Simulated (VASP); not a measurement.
Method: optB86b-vdW, VASP's PBE PAW potentials (set 64) (plane waves; VASP 6.6.1). For the first row: Settings: 520 eV cut-off, 12×12×12 Γ-centred mesh, first-order Methfessel-Paxton smearing of 0.10 eV, potentials Zn Au.

```tsv
system	energy (eV/atom)
AuZn (CsCl type)	0.3498
Zn (hcp)	1.9031
Au (fcc)	-0.7865
```

The references are the elements' solids at the same level; no temperature or zero-point terms are added.  Spin-orbit coupling, which matters most for gold here, is left out; much of its effect cancels between the alloy and the elements.

Q: What is the formation energy per atom of AuZn?

A: The references average (1×(1.9031) + 1×(-0.7865))/2 = 0.5583 eV, so the formation energy is 0.3498 − (0.5583) = -0.209 eV/atom. Measured: -0.235 eV/atom (as given by Niraj K. Nepal et al., Physical Review B (2020), arXiv:2007.11150).
